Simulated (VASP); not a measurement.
# ZrZn (P4/mmm) in VASP: a series of runs, part 2 of 2

VASP 6.6.1. The steps go on from the part before.

**4. Single point, PBEsol (zz strain of -1 %)**

INCAR

```
SYSTEM = ZrZn
PREC     = Accurate       ! precision mode
ENCUT    = 520            ! plane-wave cutoff, eV
EDIFF    = 1E-6           ! SCF threshold, eV
ISMEAR   = -1             ! smearing method
SIGMA    = 0.08           ! smearing width, eV
LREAL    = .FALSE.        ! projectors in reciprocal space
LASPH    = .TRUE.         ! aspherical terms in the spheres
NELM     = 100            ! most SCF steps
ALGO     = Normal         ! electronic algorithm
ISIF     = 2              ! what is computed and relaxed
LWAVE    = .FALSE.        ! write WAVECAR
LCHARG   = .FALSE.        ! write CHGCAR
GGA      = PS             ! functional
NBANDS   = 19             ! bands
```

KPOINTS

```
regular mesh
0
G
  10 10 10
  0 0 0
```

POSCAR

```
ZrZn
1.0
    3.3360000000      0.0000000000      0.0000000000
    0.0000000000      3.3360000000      0.0000000000
    0.0000000000      0.0000000000      3.3026400000
Zr Zn
1 1
Direct
    0.5000000000      0.5000000000      0.5000000000
    0.0000000000      0.0000000000      0.0000000000
```

Potentials or basis: VASP PAW PBE potentials, release 64 (Zr_sv, Zn).

On the command line:

```bash
$ cat potpaw_PBE.64/Zr_sv/POTCAR potpaw_PBE.64/Zn/POTCAR > POTCAR
$ mpirun -np 1 vasp_std > vasp.out
```

OUTCAR:

```text
SYSTEM = ZrZn
   PREC = Accurate
   ENCUT = 520
   EDIFF = 1E-6
   ISMEAR = -1
   LREAL = .FALSE.
   LASPH = .TRUE.
   NELM = 100
   ISIF = 2
   GGA = PS

 ion  position               nearest neighbor table
   1  0.500  0.500  0.500-   2 2.88   2 2.88   2 2.88   2 2.88   2 2.88   2 2.88   2 2.88   2 2.88

   2  0.000  0.000  0.000-   1 2.88   1 2.88   1 2.88   1 2.88   1 2.88   1 2.88   1 2.88   1 2.88

  LATTYP: Found a simple tetragonal cell.
 ALAT       =     3.3360000000
 C/A-ratio  =     0.9900000000

  Lattice vectors:

 A1 = (   3.3360000000,   0.0000000000,   0.0000000000)
 A2 = (   0.0000000000,   3.3360000000,   0.0000000000)
 A3 = (   0.0000000000,   0.0000000000,   3.3026400000)

Analysis of symmetry for initial positions (statically):
=====================================================================
 Subroutine PRICEL returns:
 Original cell was already a primitive cell.

 Routine SETGRP: Setting up the symmetry group for a
 simple tetragonal supercell.

 Subroutine GETGRP returns: Found 16 space group operations
 (whereof 16 operations were pure point group operations)
 out of a pool of 16 trial point group operations.

The static configuration has the point symmetry D_4h.

Analysis of symmetry for dynamics (positions and initial velocities):
=====================================================================
 Subroutine PRICEL returns:
 Original cell was already a primitive cell.

 Routine SETGRP: Setting up the symmetry group for a
 simple tetragonal supercell.

 Subroutine GETGRP returns: Found 16 space group operations
 (whereof 16 operations were pure point group operations)
 out of a pool of 16 trial point group operations.

The dynamic configuration has the point symmetry D_4h.

 Subroutine INISYM returns: Found 16 space group operations
 (whereof 16 operations are pure point group operations),
 and found     1 'primitive' translations

----------------------------------------------------------------------------------------

                                     Primitive cell

  volume of cell :      36.7547

  direct lattice vectors                    reciprocal lattice vectors
     3.336000000  0.000000000  0.000000000     0.299760192  0.000000000  0.000000000
     0.000000000  3.336000000  0.000000000     0.000000000  0.299760192  0.000000000
     0.000000000  0.000000000  3.302640000     0.000000000  0.000000000  0.302788073

  length of vectors
     3.336000000  3.336000000  3.302640000     0.299760192  0.299760192  0.302788073

  position of ions in fractional coordinates (direct lattice)
     0.500000000  0.500000000  0.500000000
     0.000000000  0.000000000  0.000000000

  ion indices of the primitive-cell ions
   primitive index   ion index
                 1           1
                 2           2

----------------------------------------------------------------------------------------

 KPOINTS: regular mesh

Automatic generation of k-mesh.
 Grid dimensions read from file:
 generate k-points for:   10   10   10

 Generating k-lattice:

  Cartesian coordinates                     Fractional coordinates (reciprocal lattice)
     0.029976019  0.000000000  0.000000000     0.100000000  0.000000000  0.000000000
     0.000000000  0.029976019  0.000000000     0.000000000  0.100000000  0.000000000
     0.000000000  0.000000000  0.030278807     0.000000000  0.000000000  0.100000000

  Length of vectors
     0.029976019  0.029976019  0.030278807

  Shift w.r.t. Gamma in fractional coordinates (k-lattice)
     0.000000000  0.000000000  0.000000000

 Subroutine IBZKPT returns following result:
 ===========================================

 Found    126 irreducible k-points:

 Following reciprocal coordinates:
            Coordinates               Weight
  0.000000  0.000000  0.000000      1.000000
  0.100000  0.000000  0.000000      4.000000
  0.200000  0.000000  0.000000      4.000000
  0.300000  0.000000  0.000000      4.000000
  0.400000  0.000000  0.000000      4.000000
  0.500000  0.000000  0.000000      2.000000
[... 16 lines left out ...]
  0.100000  0.000000  0.100000      8.000000
  0.200000  0.000000  0.100000      8.000000
 [... further k-points ...]
   k-points           NKPTS =    126   k-points in BZ     NKDIM =    126   number of bands    NBANDS=     19
   number of dos      NEDOS =    301   number of ions     NIONS =      2
   total plane-waves  NPLWV =  21952
   dimension x,y,z NGX =    28 NGY =   28 NGZ =   28
   dimension x,y,z NGXF=    56 NGYF=   56 NGZF=   56
   ions per type =               1   1
   NGX,Y,Z   is equivalent  to a cutoff of  13.95, 13.95, 14.09 a.u.
   NGXF,Y,Z  is equivalent  to a cutoff of  27.91, 27.91, 28.19 a.u.
 SYSTEM =  ZrZn
   PREC   = accura    normal or accurate (medium, high low for compatibility)
   ISTART =      0    job   : 0-new  1-cont  2-samecut
   ICHARG =      2    charge: 1-file 2-atom 10-const
   ISPIN  =      1    spin polarized calculation?
   LNONCOLLINEAR =      F non collinear calculations
   LSORBIT =      F    spin-orbit coupling
   LASPH  =      T    aspherical Exc in radial PAW
   ENCUT  =  520.0 eV  38.22 Ry    6.18 a.u.   6.20  6.20  6.14*2*pi/ulx,y,z
   NELM   =    100;   NELMIN=  2; NELMDL= -5     # of ELM steps
   EDIFF  = 0.1E-05   stopping-criterion for ELM
   LREAL  =      F    real-space projection
   EDIFFG = 0.1E-04   stopping-criterion for IOM
   NSW    =      0    number of steps for IOM
   IBRION =     -1    ionic relax: 0-MD 1-quasi-New 2-CG
   NFREE  =      0    steps in history (QN), initial steepest desc. (CG)
   ISIF   =      2    stress and relaxation
   ISYM   =      2    0-nonsym 1-usesym 2-fastsym
   POTIM  = 0.5000    time-step for ionic-motion
   TEBEG  =    0.0;   TEEND  =   0.0 temperature during run
   PSTRESS=    0.0 pullay stress
   NELECT =      24.0000    total number of electrons
   NUPDOWN=      -1.0000    fix difference up-down
   EMIN   =  10.00;   EMAX   =-10.00  energy-range for DOS
   EFERMI =   0.00;   METHOD = LEGACY
   ISMEAR =    -1;   SIGMA  =   0.08  broadening in eV -4-tet -1-fermi 0-gaus
   EFERMI_NEDOS =   21; number of points for ismear=-14 and -15
   IALGO  =     38    algorithm
   IMIX   =      4    mixing-type and parameters
     AMIX     =   0.40;   BMIX     =  1.00
     AMIX_MAG =   1.60;   BMIX_MAG =  1.00
  volume/ion in A,a.u.               =      18.38       124.02
  Fermi-wavevector in a.u.,A,eV,Ry     =   1.420281  2.683941 27.445629  2.017197
  Thomas-Fermi vector in A             =   2.541212
   LORBIT       =      0    0 simple, 1 ext, 2 COOP (PROOUT), +10 PAW based schemes
   GGA     = PS    functional components
   LHFCALC =     F    Hartree Fock is set to
   AEXX    =    0.0000 exact exchange contribution
   IVDW    =     0    specifies the selected vdW correction
   LEPSILON=     F    determine dielectric tensor
   LRPA    =     F    only Hartree local field effects (RPA)
 non-spin polarized calculation
  energy-cutoff  :      520.00
  volume of cell :       36.75
 maximum number of plane-waves:      1008
 NGX is ok and might be reduce to    28
   NGX = 13   NGY = 13   NGZ = 13

 number of electron      23.9999997 magnetization

 Free energy of the ion-electron system (eV)
  ---------------------------------------------------
  ext. energy  EPLUGINS =         0.00000000
  ---------------------------------------------------
  free energy    TOTEN  =       -11.26153074 eV

  energy without entropy =      -11.24726491  energy(sigma->0) =      -11.25439783

 E-fermi :   6.7467     XC(G=0): -11.6390

 val. band max:        6.6599432198   @ k =   0.2000   0.0000   0.5000
 cond. band min:       6.7615609401   @ k =   0.5000   0.3000   0.0000
 fundamental gap:      0.1016177202
 Fermi energy:         6.7467394402

 k-point     1 :       0.0000    0.0000    0.0000
  band No.  band energies     occupation
      1     -42.0397      2.00000
      2     -19.9318      2.00000
      3     -19.9318      2.00000
      4     -19.9076      2.00000
      5      -1.1752      2.00000
      6      -0.5576      2.00000
[... 11 lines left out ...]
     18      12.4071      0.00000
     19      18.1093      0.00000
[... 485 lines left out ...]
 k-point    24 :       0.2000    0.0000    0.1000
  band No.  band energies     occupation
      1     -42.0260      2.00000
      2     -20.0654      2.00000
      3     -19.9371      2.00000
      4     -19.9168      2.00000
      5      -0.5015      2.00000
      6      -0.4703      2.00000
[... 11 lines left out ...]
     18      14.5520      0.00000
     19      17.8981      0.00000

 [... further k-points ...]

------------------------ aborting loop because EDIFF is reached ----------------------------------------

  FORCE on cell =-STRESS in cart. coord.  units (eV):
  Direction    XX          YY          ZZ          XY          YZ          ZX
  --------------------------------------------------------------------------------------
  -------------------------------------------------------------------------------------
  Total       -0.7245150     -0.7245150     -0.6225739      0.0000000      0.0000000      0.0000000
  in kB      -31.5823665    -31.5823665    -27.1386443      0.0000000      0.0000000      0.0000000
  external PRESSURE =     -30.1011258 kB  Pullay stress =       0.0000000 kB

 VOLUME and BASIS-vectors are now :
 -----------------------------------------------------------------------------
  energy-cutoff  :      520.00
  volume of cell :       36.75
      direct lattice vectors                 reciprocal lattice vectors
     3.336000000  0.000000000  0.000000000     0.299760192  0.000000000  0.000000000
     0.000000000  3.336000000  0.000000000     0.000000000  0.299760192  0.000000000
     0.000000000  0.000000000  3.302640000     0.000000000  0.000000000  0.302788073

 POSITION                                       TOTAL-FORCE (eV/Angst)
 -----------------------------------------------------------------------------------
      1.66800      1.66800      1.65132         0.000000      0.000000      0.000000
      0.00000      0.00000      0.00000         0.000000      0.000000      0.000000
 -----------------------------------------------------------------------------------
    total drift:                               -0.000000      0.000000      0.000000

  FREE ENERGIE OF THE ION-ELECTRON SYSTEM (eV)
  ---------------------------------------------------
  free  energy   TOTEN  =       -11.2615307408 eV

  energy  without entropy=      -11.2472649096  energy(sigma->0) =      -11.25439783
```

It took 72 s on 1 thread of Intel Xeon 8481C, shared host; peak memory 0.23 GiB.

What came out:

| Item | Value |
| --- | --- |
| Free energy | -11.2615 eV |
| Pressure | -3.0 GPa |
| Band gap on the k mesh | zero (bands 12 and 13 overlap by 0.37 eV) |

Stress tensor (GPa, compression positive):
```
-3.16  0.00  0.00
 0.00 -3.16  0.00
 0.00  0.00 -2.71
```

Levels at points of the mesh, in eV from the Fermi level:
| k point | band 8 | band 9 | band 10 | band 11 | band 12 | band 13 | band 14 | band 15 | band 16 | band 17 |
| --- | --- | --- | --- | --- | --- | --- | --- | --- | --- | --- |
| (0.00, 0.00, 0.00) | -6.97 | -6.96 | -6.96 | -0.90 | -0.89 | 3.44 | 3.51 | 3.51 | 5.42 | 5.42 |
| (0.50, 0.00, 0.00) | -7.00 | -6.92 | -4.28 | -4.11 | -0.63 | 0.65 | 0.79 | 3.57 | 5.07 | 8.84 |
| (0.50, 0.50, 0.00) | -7.11 | -6.75 | -4.42 | -0.47 | -0.30 | -0.30 | 2.13 | 2.13 | 4.79 | 6.96 |
| (0.00, 0.00, 0.50) | -7.01 | -6.93 | -4.19 | -4.08 | -0.58 | 0.65 | 0.65 | 3.51 | 5.26 | 8.79 |
| (0.50, 0.00, 0.50) | -7.12 | -6.74 | -4.37 | -0.40 | -0.28 | -0.23 | 2.02 | 2.07 | 4.87 | 6.92 |
| (0.50, 0.50, 0.50) | -6.74 | -6.73 | -2.75 | -2.75 | -2.72 | 0.38 | 4.94 | 5.02 | 5.82 | 5.82 |

Caveat: the cell differs from its parent crystal (zz strain of -1 %); the cell stands under tension; the PAW data sets were made with another functional, which shifts forces and pressure a little.

**5. Single point, PBEsol (zz strain of +1 %)**

INCAR

```
  ALGO = Normal
  EDIFF = 1E-7
  ENCUT = 520
  GGA = PS
  ISIF = 2
  ISMEAR = -1
  LASPH = T
  LCHARG = F
  LREAL = F
  LWAVE = F
  NBANDS = 19
  NELM = 100
  PREC = Accurate
  SIGMA = 0.08
```

KPOINTS

```
k-points
0
Gamma
  10 10 10
```

Edit POSCAR of step 4 so:

```diff
@@ -4,3 +4,3 @@
     0.0000000000      3.3360000000      0.0000000000
-    0.0000000000      0.0000000000      3.3026400000
+    0.0000000000      0.0000000000      3.3693600000
 Zr Zn
```

On the command line:

```bash
$ cat potpaw_PBE.64/Zr_sv/POTCAR potpaw_PBE.64/Zn/POTCAR > POTCAR
$ mpirun -np 1 vasp_std > vasp.out
```

Run time: 78 s. Hardware: 1 thread of Intel Xeon 8481C, shared host; peak memory 0.23 GiB.

The run converged. Its results:

| Quantity | Value |
| --- | --- |
| Free energy | -11.2431 eV |
| Pressure | -5.0 GPa |
| Band gap on the k mesh | zero (bands 12 and 13 overlap by 0.35 eV) |

Stress tensor (GPa, compression positive):
```
-4.90  0.00  0.00
 0.00 -4.90  0.00
 0.00  0.00 -5.29
```

Levels at points of the mesh, in eV from the Fermi level:
```tsv
k point	band 9	band 10	band 11	band 12	band 13	band 14	band 15	band 16
(0.00, 0.00, 0.00)	-6.93	-6.92	-0.88	-0.87	3.38	3.38	3.44	5.25
(0.50, 0.00, 0.00)	-6.89	-4.22	-4.04	-0.57	0.60	0.74	3.44	5.06
(0.50, 0.50, 0.00)	-6.71	-4.30	-0.39	-0.26	-0.26	1.97	1.97	4.77
(0.00, 0.00, 0.50)	-6.89	-4.30	-4.07	-0.61	0.74	0.74	3.50	4.87
(0.50, 0.00, 0.50)	-6.72	-4.35	-0.46	-0.33	-0.28	2.03	2.07	4.69
(0.50, 0.50, 0.50)	-6.71	-2.68	-2.66	-2.66	0.33	4.81	4.89	5.68
```

Caveat: the cell differs from its parent crystal (zz strain of +1 %); the cell stands under tension; the PAW data sets were made with another functional, which shifts forces and pressure a little.

**6. Overview**

```csv
cell,gap on the mesh (eV),pressure (GPa)
"a = 3.336, b = 3.336, c = 3.403 Å, 2 atoms",none,-5.9
"a = 3.336, b = 3.336, c = 3.269 Å, 2 atoms",none,-1.9
"a = 3.336, b = 3.336, c = 3.303 Å, 2 atoms",none,-3.0
"a = 3.336, b = 3.336, c = 3.369 Å, 2 atoms",none,-5.0
```

Alike in all rows: task single point; level PBEsol; potentials or basis VASP PAW PBE potentials, release 64 (Zr_sv, Zn); no spin polarisation; k mesh 10 × 10 × 10; cutoff (eV) 520; smearing fermi-dirac 0.08 eV.

Caveats: the PAW data sets were made with another functional, which shifts forces and pressure a little; the cell stands under tension (at least some runs).

Total energies depend on the potentials used, so only differences within one code and one set of settings carry meaning.

The gap in the log of VASP goes by the Fermi energy; the results here count the filled bands.